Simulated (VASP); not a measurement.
# GaSi15O32 (a cell with a defect) in VASP: a series of runs

GaSi15O32 (a cell with a defect) is run at these levels: HSE06, r2SCAN; tasks: single point.

All numbers are computed with VASP 6.6.1; they aren't measurements. Logs are shortened: lines on timing, memory, paths and dates and some standing lists are left out, and cuts for length are marked.

## (1) The cell of the first run

The cell holds a defect, 48 atoms: a = 10.098 Å, b = 10.098 Å, c = 10.098 Å, α = 119.58°, β = 119.58°, γ = 90.74°.

## (2) Single point, HSE06

File POSCAR:

```
GaSi15O32
1.0
   -5.0813926894      5.0813926894      7.0944098913
    5.0813926894     -5.0813926894      7.0944098913
    5.0813926894      5.0813926894     -7.0944098913
Si Ga O
15 1 32
Direct
    0.1073059213      0.1083630067      0.7159871387
    0.0913513247      0.6068120123      0.1964218792
    0.6040851042      0.0898944614      0.1961038596
    0.4842464577      0.2732032812      0.0025031047
    0.4595419484      0.7670096364      0.4951334736
    0.9800004458      0.2706797223      0.5019604772
    0.9773855666      0.7807655557     -0.0018388967
    0.0168010987      0.2298045570      0.0022944724
    0.0215461221      0.7322605636      0.5025088125
    0.5350898393      0.2281677359      0.4950195033
    0.5209299952      0.7176632777     -0.0020702935
    0.1583045204      0.1535767947      0.3048829959
    0.1460114085      0.6461041947      0.7919748676
    0.6417221383      0.1424656009      0.7847634783
    0.6462467949      0.6521799481      0.3051185124
    0.6023122373      0.6019354409      0.7038430454
    0.0458000527      0.1200604118      0.8413836418
    0.0305958459      0.6238136569      0.3252723349
    0.5404385244      0.0961926506      0.3182492853
    0.5469593517      0.5900081859      0.8459810724
    0.0266578991      0.4592343866      0.6613771874
    0.0582910747      0.9642501963      0.1880286706
    0.5436504092      0.4598764369      0.1732505648
    0.5200930857      0.9595134041      0.6598025271
    0.2940972832      0.2230419811      0.8430019841
    0.2772425456      0.7224566733      0.3188378908
    0.7935944487      0.2020188277      0.3250155972
    0.7996627784      0.7560302677      0.8452093470
    0.3489715207      0.1847405879      0.4341135596
    0.3313357121      0.6628372012      0.9245942389
    0.8284704388      0.1601375223      0.9208665181
    0.8368703594      0.6797396580      0.4396715952
    0.1289119763      0.2134506066      0.1725149492
    0.1344116723      0.7029851045      0.6617503549
    0.6384942161      0.1994619474      0.6590614112
    0.6296607676      0.7242711784      0.1879934031
    0.0712807736      0.4166210748      0.0713563631
    0.0895424880      0.9215351921      0.5847872918
    0.6106213481      0.4050477230      0.5578196260
    0.5781630749      0.9020850588      0.0558075553
    0.1015847355      0.2603309609      0.4387747904
    0.0945792204      0.7622387061      0.9259904863
    0.5898550535      0.2607738927      0.9194614075
    0.5843292808      0.7504406906      0.4337395976
    0.4989738965      0.1551281372      0.0711928438
    0.4475236557      0.6522025474      0.5573281207
    0.9943374235      0.1634765494      0.5839846546
    0.9772783351      0.6544424100      0.0561446744
```

File INCAR.step1:

```
PREC = Accurate
ENCUT = 520
EDIFF = 1E-5
ISMEAR = -1
SIGMA = 0.01
LREAL = Auto
LASPH = True
NELM = 120
ALGO = Normal
ISIF = 2
LWAVE = True
LCHARG = False
NBANDS = 162
GGA = PE
NELECT = 266.0
GGA_COMPAT = False
```

File INCAR.step2:

```
PREC = Accurate
ENCUT = 520
EDIFF = 1E-6
ISMEAR = -1
SIGMA = 0.01
LREAL = Auto
LASPH = True
NELM = 120
ALGO = Normal
ISIF = 2
LWAVE = False
LCHARG = False
GGA = PE
LHFCALC = True
HFSCREEN = 0.2079
PRECFOCK = Fast
NBANDS = 162
ISTART = 1
NELECT = 266.0
GGA_COMPAT = False
```

File KPOINTS:

```
regular mesh
0
Gamma
  1 1 1
```

Potentials or basis: VASP PAW PBE potentials, release 64 (Si, Ga_d, O).

Launch:

```console
$ cat potpaw_PBE.64/Si/POTCAR potpaw_PBE.64/Ga_d/POTCAR potpaw_PBE.64/O/POTCAR > POTCAR
$ cp INCAR.step1 INCAR
$ mpirun -np 1 vasp_gam > vasp.out
$ cp INCAR.step2 INCAR
$ mpirun -np 1 vasp_gam > vasp.out
```

OUTCAR:

```text
PREC = Accurate
   ENCUT = 520
   EDIFF = 1E-6
   ISMEAR = -1
   LREAL = Auto
   LASPH = True
   NELM = 120
   ISIF = 2
   GGA = PE
   LHFCALC = True
   HFSCREEN = 0.2079
   PRECFOCK = Fast
   ISTART = 1
   NELECT = 266.0

 ion  position               nearest neighbor table
   1  0.107  0.108  0.716-  25 1.62  17 1.62  47 1.62  38 1.62   9 3.13   6 3.13   8 3.14   4 3.14

   2  0.091  0.607  0.196-  48 1.63  26 1.63  37 1.63  18 1.63   5 3.08   7 3.11
   3  0.604  0.090  0.196-  40 1.63  19 1.63  45 1.63  27 1.63  10 3.08  11 3.11
   4  0.484  0.273  0.003-  23 1.62  43 1.62  45 1.63  25 1.63  14 3.12   1 3.14
   5  0.460  0.767  0.495-  46 1.59  44 1.64  24 1.64  26 1.65   2 3.08  14 3.14
   6  0.980  0.271  0.502-  41 1.62  27 1.62  21 1.63  47 1.63  13 3.13   1 3.13  12 3.14
   7  0.977  0.781  0.998-  28 1.59  22 1.64  42 1.64  48 1.65   2 3.11  12 3.14  13 3.14
   8  0.017  0.230  0.002-  33 1.62  31 1.62  37 1.63  17 1.63  14 3.12   1 3.14
   9  0.022  0.732  0.503-  32 1.62  18 1.62  34 1.63  38 1.63  13 3.13   1 3.13  15 3.14
  10  0.535  0.228  0.495-  39 1.59  29 1.64  35 1.64  19 1.65   3 3.08  14 3.14
  11  0.521  0.718  0.998-  20 1.59  36 1.64  30 1.64  40 1.65   3 3.11  15 3.14  13 3.14
  12  0.158  0.154  0.305-  29 1.61  22 1.62  33 1.63  41 1.63   7 3.14   6 3.14
  13  0.146  0.646  0.792-  30 1.62  42 1.62  34 1.63  21 1.63   6 3.13   9 3.13   7 3.14  11 3.14

  14  0.642  0.142  0.785-  35 1.62  24 1.62  43 1.63  31 1.63   8 3.12   4 3.12   5 3.14  10 3.14

  15  0.646  0.652  0.305-  44 1.61  36 1.62  23 1.63  32 1.63  11 3.14   9 3.14
  16  0.602  0.602  0.704-  20 1.83  28 1.83  39 1.83  46 1.84
  17  0.046  0.120  0.841-   1 1.62   8 1.63
  18  0.031  0.624  0.325-   9 1.62   2 1.63
  19  0.540  0.096  0.318-   3 1.63  10 1.65
  20  0.547  0.590  0.846-  11 1.59  16 1.83
  21  0.027  0.459  0.661-   6 1.63  13 1.63
  22  0.058  0.964  0.188-  12 1.62   7 1.64
[... 24 lines left out ...]
  47  0.994  0.163  0.584-   1 1.62   6 1.63
  48  0.977  0.654  0.056-   2 1.63   7 1.65

  LATTYP: Found a body centered tetragonal cell.
 ALAT       =    10.1627853788
 C/A-ratio  =     1.3961546224

  Lattice vectors:

 A1 = (  -5.0813926894,   5.0813926894,   7.0944098913)
 A2 = (   5.0813926894,  -5.0813926894,   7.0944098913)
 A3 = (   5.0813926894,   5.0813926894,  -7.0944098913)

Analysis of symmetry for initial positions (statically):
=====================================================================
 Subroutine PRICEL returns:
 Original cell was already a primitive cell.

 Routine SETGRP: Setting up the symmetry group for a
 body centered tetragonal supercell.

 Subroutine GETGRP returns: Found  1 space group operations
 (whereof  1 operations were pure point group operations)
 out of a pool of 16 trial point group operations.

The static configuration has the point symmetry C_1 .

Analysis of symmetry for dynamics (positions and initial velocities):
=====================================================================
 Subroutine PRICEL returns:
 Original cell was already a primitive cell.

 Routine SETGRP: Setting up the symmetry group for a
 body centered tetragonal supercell.

 Subroutine GETGRP returns: Found  1 space group operations
 (whereof  1 operations were pure point group operations)
 out of a pool of 16 trial point group operations.

The dynamic configuration has the point symmetry C_1 .

 Subroutine INISYM returns: Found  1 space group operations
 (whereof  1 operations are pure point group operations),
 and found     1 'primitive' translations

----------------------------------------------------------------------------------------

                                     Primitive cell

  volume of cell :     732.7263

  direct lattice vectors                    reciprocal lattice vectors
    -5.081392689  5.081392689  7.094409891     0.000000000  0.098398221  0.070478025
     5.081392689 -5.081392689  7.094409891     0.098398221  0.000000000  0.070478025
     5.081392689  5.081392689 -7.094409891     0.098398221  0.098398221  0.000000000

[... 47 lines left out ...]
   IMIX   =      1    mixing-type and parameters
     AMIX     =   0.40;   BMIX     =  1.00
     AMIX_MAG =   1.60;   BMIX_MAG =  1.00
  volume/ion in A,a.u.               =      15.27       103.01
  Fermi-wavevector in a.u.,A,eV,Ry     =   1.167853  2.206922 18.556717  1.363880
  Thomas-Fermi vector in A             =   2.304347
   LORBIT       =      0    0 simple, 1 ext, 2 COOP (PROOUT), +10 PAW based schemes
   GGA     = PE    functional components
   LHFCALC =     T    Hartree Fock is set to
   PRECFOCK=fast      Normal, Fast or Accurate (Low or Medium for compatibility)
   ENCUT4O =  -1.0   cutoff for four orbital integrals eV
   NKREDX  =     1    reduce k-point grid by
   NKREDY  =     1    reduce k-point grid by
   NKREDZ  =     1    reduce k-point grid by
   AEXX    =    0.2500 exact exchange contribution
   HFSCREEN=    0.2079 screening length (either q_TF or 0.3 A-1)
   HFSCREENC=   0.2079 screening length for correlation (either q_TF or 0.3 A-1)
   ENCUTFOCK=  -1.0 apply spherical cutoff to Coloumb kernel
   IVDW    =     0    specifies the selected vdW correction
   LEPSILON=     F    determine dielectric tensor
   LRPA    =     F    only Hartree local field effects (RPA)
 non-spin polarized calculation
  energy-cutoff  :      520.00
  volume of cell :      732.73
 maximum number of plane-waves:      9870
 NGX is ok and might be reduce to    80
  NGX = 40; NGY = 40; NGZ = 40

 number of electron     266.0000011 magnetization

 Free energy of the ion-electron system (eV)
  ---------------------------------------------------
  ext. energy  EPLUGINS =         0.00000000
  ---------------------------------------------------
  free energy    TOTEN  =      -457.91970201 eV

  energy without entropy =     -457.91970201  energy(sigma->0) =     -457.91970201

 E-fermi :  -0.9023     XC(G=0):  -6.7961

 val. band max:       -1.1558238989   @ k =   0.0000   0.0000   0.0000
 cond. band min:       5.5364510669   @ k =   0.0000   0.0000   0.0000
 fundamental gap:      6.6922749658
 Fermi energy:        -0.9023431732

 k-point     1 :       0.0000    0.0000    0.0000
  band No.  band energies     occupation
      1     -22.5824      2.00000
      2     -22.1229      2.00000
      3     -22.1146      2.00000
      4     -22.1078      2.00000
      5     -21.9803      2.00000
      6     -21.6405      2.00000
[... 137 lines left out ...]
    144       8.7971      0.00000
    145       8.8051      0.00000
 [bands above 145 left out]

------------------------ aborting loop because EDIFF is reached ----------------------------------------

  FORCE on cell =-STRESS in cart. coord.  units (eV):
  Direction    XX          YY          ZZ          XY          YZ          ZX
  --------------------------------------------------------------------------------------
  -------------------------------------------------------------------------------------
  Total      -13.6032972    -13.5858790    -16.0233043      0.1232084      0.4244240     -0.4743353
  in kB      -29.7449323    -29.7068456    -35.0365130      0.2694071      0.9280443     -1.0371803
  external PRESSURE =     -31.4960970 kB  Pullay stress =       0.0000000 kB

 VOLUME and BASIS-vectors are now :
 -----------------------------------------------------------------------------
  energy-cutoff  :      520.00
  volume of cell :      732.73
      direct lattice vectors                 reciprocal lattice vectors
    -5.081392689  5.081392689  7.094409891     0.000000000  0.098398221  0.070478025
     5.081392689 -5.081392689  7.094409891     0.098398221  0.000000000  0.070478025
     5.081392689  5.081392689 -7.094409891     0.098398221  0.098398221  0.000000000

 POSITION                                       TOTAL-FORCE (eV/Angst)
 -----------------------------------------------------------------------------------
      3.64358      3.63284     -3.54946        -0.030593     -0.031165     -0.000532
      3.61735     -1.62116      3.55956        -0.045101     -0.039531     -0.013796
     -1.61632      3.60929      3.53213        -0.038921     -0.046207      0.009310
     -1.05967      1.08511      5.35590         0.044572     -0.049618      0.006133
      4.07833      0.95360      5.18898         0.036311     -0.049600      0.011372
     -1.05368      6.15500      5.31172         0.035459     -0.021835     -0.012775
[... 40 lines left out ...]
     -1.25448      7.18939      4.07098         0.007574      0.174497      0.275767
     -1.35516      1.92575     11.17778         0.086379      0.208454      0.288114
 -----------------------------------------------------------------------------------
    total drift:                               -0.000469     -0.005331      0.005742

  FREE ENERGIE OF THE ION-ELECTRON SYSTEM (eV)
  ---------------------------------------------------
  free  energy   TOTEN  =      -457.9197020118 eV

  energy  without entropy=     -457.9197020118  energy(sigma->0) =     -457.91970201
```

Run time: 35 min. Hardware: 1 thread of Intel Xeon 8259CL, shared host; peak memory 1.2 GiB.

Results:

| Quantity | Value |
| --- | --- |
| Free energy | -457.9197 eV |
| Largest force | 0.480 eV/Å |

Forces in eV/Å, atoms in the order of the input:
```
Si  -0.031 -0.031 -0.001
Si  -0.045 -0.040 -0.014
Si  -0.039 -0.046  0.009
Si   0.045 -0.050  0.006
Si   0.036 -0.050  0.011
Si   0.035 -0.022 -0.013
Si   0.047 -0.023  0.046
Si  -0.049  0.041 -0.004
Si  -0.022  0.033  0.012
Si  -0.055  0.041 -0.009
Si  -0.022  0.054 -0.050
Si   0.041  0.050  0.007
Si   0.034  0.034 -0.001
Si   0.039  0.041 -0.003
Si   0.053  0.046 -0.009
Ga  -0.012 -0.020  0.008
O    0.174 -0.058  0.265
O    0.157  0.013  0.258
O    0.186 -0.031  0.348
O    0.366 -0.138  0.258
O   -0.185  0.087  0.272
O   -0.132 -0.101  0.271
O   -0.132 -0.005  0.246
O   -0.184  0.065  0.258
O   -0.071  0.171 -0.261
O   -0.034  0.186 -0.342
O    0.011  0.158 -0.253
O   -0.131  0.367 -0.262
O   -0.096 -0.152  0.212
O   -0.048 -0.176  0.266
O   -0.004 -0.185  0.300
O   -0.088 -0.174  0.259
O    0.000 -0.133 -0.249
O    0.085 -0.184 -0.273
O    0.070 -0.184 -0.257
O   -0.100 -0.137 -0.273
O    0.156  0.038 -0.243
O    0.177  0.001 -0.276
O    0.113  0.000 -0.467
O    0.204  0.088 -0.286
O   -0.174 -0.086 -0.257
O   -0.178 -0.055 -0.267
O   -0.183  0.006 -0.300
O   -0.154 -0.093 -0.218
O    0.037  0.158  0.243
O    0.006  0.112  0.466
O    0.008  0.174  0.276
O    0.086  0.208  0.288
```

Caveat: the k points lie up to 0.76 Å⁻¹ apart; the cell carries a net charge on a neutralising background, which shifts energy and pressure; the cell is charged against a uniform background, so pressure and absolute levels hang on convention; the PAW data sets were made with another functional, which shifts forces and pressure a little.

## (3) Single point, r2SCAN, collinear spin

File POSCAR:

```
GaSi15O32
1.0
   -5.0813926894      5.0813926894      7.0944098913
    5.0813926894     -5.0813926894      7.0944098913
    5.0813926894      5.0813926894     -7.0944098913
Si Ga O
15 1 32
Direct
    0.0950728990      0.0971238853      0.6930067298
    0.1093910724      0.5885092157      0.1951828391
    0.5839160454      0.1071770804      0.1942460538
    0.4679756975      0.2748016237     -0.0168920204
    0.4750323848      0.7597246712      0.5037531768
    0.9622444517      0.2648432022      0.4878614532
    1.0062262578      0.7854169886      0.0263467562
    0.0125886200      0.2094938120     -0.0166971871
    0.0244325027      0.7243774223      0.4889165268
    0.5258531082      0.2425241469      0.5020594400
    0.5212179722      0.7413571728      0.0271407857
    0.1555669668      0.1555237293      0.3048035743
    0.1406721277      0.6401332312      0.7803902005
    0.6377308814      0.1394425916      0.7786484015
    0.6481457469      0.6500108067      0.3062294840
    0.6236931371      0.6228803043      0.7462840629
    0.0342210128      0.1006586001      0.8165185693
    0.0538060605      0.6147661319      0.3293918137
    0.5077393976      0.1202776392      0.3083224121
    0.5751678655      0.6205761677      0.8982519029
    0.0259505448      0.4548872832      0.6571926214
    0.1039431169      0.9637737861      0.2225479134
    0.5265192235      0.4645823835      0.1463782116
    0.5165569003      0.9532719903      0.6460216388
    0.2790170239      0.2189960935      0.8187620300
    0.2994659787      0.6910765197      0.3110426458
    0.7732798318      0.2169824448      0.3300145002
    0.8238520041      0.7766426246      0.8945115068
    0.3495699318      0.2353814030      0.4660194342
    0.3267960386      0.6567426778      0.9169426132
    0.8234704307      0.1556719628      0.9087264747
    0.8346888042      0.6575118339      0.4035264758
    0.1166068725      0.1794984718      0.1436470706
    0.1311125929      0.7025429736      0.6571156727
    0.6242364764      0.1874873232      0.6410433754
    0.6175025502      0.7586225818      0.2229836840
    0.0786741492      0.3979965228      0.0635912075
    0.0836901362      0.9119552270      0.5632265787
    0.6303283848      0.4255721896      0.5990565735
    0.5602584334      0.9171995807      0.0643680112
    0.0653873707      0.2450595802      0.4008366819
    0.0932437425      0.7608451710      0.9191346830
    0.5803312522      0.2548643501      0.9058185284
    0.6150494015      0.7324106129      0.4671665351
    0.4827305188      0.1637197735      0.0601119953
    0.4673261819      0.6697130499      0.5969852120
    0.9767257542      0.1505988595      0.5608803125
    1.0029157376      0.6463568858      0.0627319606
```

File INCAR.step1:

```
SYSTEM = GaSi15O32
PREC = Accurate ; ENCUT = 580
ISMEAR = -1 ; SIGMA = 0.01
LREAL = Auto ; LASPH = .TRUE.
NELM = 200 ; ISPIN = 2
MAGMOM = 0 0 0 0 0 0 0 0 0 0 0 0 0 0 0 0 0 0.01 0.03 0.23 0.02 0.04 0.01 0.12 0 0.02 0.01 0.24 0.03 0.14 0.02 0.01 0.01 0.03 0.12 0.04 0.01 0.01 0.22 0.02 0.01 0.14 0.02 0.04 0.01 0.22 0.01 0.02 ; NUPDOWN = 2.0
NELECT = 264.0 ; NBANDS = 166
GGA = PE ; ALGO = Normal
EDIFF = 1E-5 ; LWAVE = .TRUE.
LCHARG = .FALSE. ; GGA_COMPAT = .FALSE.
```

File INCAR.step2:

```
SYSTEM = GaSi15O32
PREC = Accurate ; ENCUT = 580
EDIFF = 1E-6 ; ISMEAR = -1
SIGMA = 0.01 ; LREAL = Auto
LASPH = .TRUE. ; NELM = 200
ALGO = Normal ; ISIF = 2
LWAVE = .FALSE. ; LCHARG = .FALSE.
ISPIN = 2 ; MAGMOM = 0 0 0 0 0 0 0 0 0 0 0 0 0 0 0 0 0 0.01 0.03 0.23 0.02 0.04 0.01 0.12 0 0.02 0.01 0.24 0.03 0.14 0.02 0.01 0.01 0.03 0.12 0.04 0.01 0.01 0.22 0.02 0.01 0.14 0.02 0.04 0.01 0.22 0.01 0.02
LORBIT = 11 ; NUPDOWN = 2.0
METAGGA = R2SCAN ; LMIXTAU = .TRUE.
NELECT = 264.0 ; NBANDS = 166
ISTART = 1 ; GGA_COMPAT = .FALSE.
```

File KPOINTS:

```
regular mesh
0
G
  1 1 1
  0 0 0
```

Potentials or basis: VASP PAW PBE potentials, release 64 (Si, Ga_d, O).

Launch:

```console
$ cat potpaw_PBE.64/Si/POTCAR potpaw_PBE.64/Ga_d/POTCAR potpaw_PBE.64/O/POTCAR > POTCAR
$ cp INCAR.step1 INCAR
$ mpirun -np 1 vasp_gam > vasp.out
$ cp INCAR.step2 INCAR
$ mpirun -np 1 vasp_gam > vasp.out
```

Run time: 69 min. Hardware: 1 thread of Intel Xeon 8259CL, shared host; peak memory 1.6 GiB.

It converged, with:

```
Free energy                                           : -472.1865 eV
Largest force                                         : 0.350 eV/Å
Net moment                                            : 2.00 μB per cell
Site moments                                          : Si -0.00, -0.01 (each value once); Ga -0.02; O +0.00, +0.01, +0.03, +0.23, +0.04, +0.12, +0.02, +0.14, +0.22, +0.21 (each value once) μB
Valence electrons inside the program's atomic spheres : Si 1.58, 1.59, 1.61 (each value once); Ga 11.76; O 5.26, 5.27, 5.25, 5.11, 5.23, 5.22 (each value once)
```

Forces in eV/Å, atoms in the order of the input:
```
Si  -0.043 -0.052 -0.007
Si  -0.075 -0.036 -0.078
Si  -0.035 -0.070  0.057
Si   0.016 -0.074 -0.021
Si  -0.045 -0.191  0.182
Si   0.031 -0.034 -0.024
Si   0.078  0.255  0.046
Si  -0.071  0.039  0.032
Si  -0.039  0.032  0.034
Si  -0.188 -0.059 -0.180
Si   0.257  0.079 -0.048
Si   0.072 -0.011 -0.004
Si  -0.089 -0.092 -0.006
Si   0.133  0.131  0.003
Si   0.006  0.078  0.017
Ga   0.007  0.012 -0.011
O    0.162 -0.036  0.205
O    0.082 -0.035  0.231
O    0.201  0.123  0.235
O    0.139 -0.167  0.143
O   -0.086  0.038  0.246
O   -0.149 -0.280  0.149
O   -0.059  0.100  0.167
O   -0.181  0.124  0.126
O   -0.048  0.171 -0.198
O    0.106  0.201 -0.237
O   -0.045  0.080 -0.234
O   -0.157  0.155 -0.146
O   -0.266 -0.008  0.173
O    0.029 -0.062  0.253
O   -0.038 -0.192  0.177
O    0.072 -0.119  0.148
O    0.115 -0.053 -0.167
O    0.039 -0.085 -0.248
O    0.143 -0.175 -0.115
O   -0.284 -0.145 -0.140
O    0.133  0.019 -0.177
O    0.125  0.014 -0.248
O    0.106 -0.048 -0.244
O    0.078  0.114 -0.249
O   -0.116  0.083 -0.149
O   -0.069  0.012 -0.254
O   -0.189 -0.019 -0.192
O   -0.017 -0.260 -0.180
O    0.042  0.130  0.182
O   -0.035  0.113  0.248
O    0.027  0.122  0.250
O    0.122  0.079  0.258
```

Caveat: the k points lie up to 0.76 Å⁻¹ apart; the cell carries a net charge on a neutralising background, which shifts energy and pressure; the cell is charged against a uniform background, so pressure and absolute levels hang on convention; the PAW data sets were made with another functional, which shifts forces and pressure a little; the total moment is fixed, so each spin has its own Fermi level.
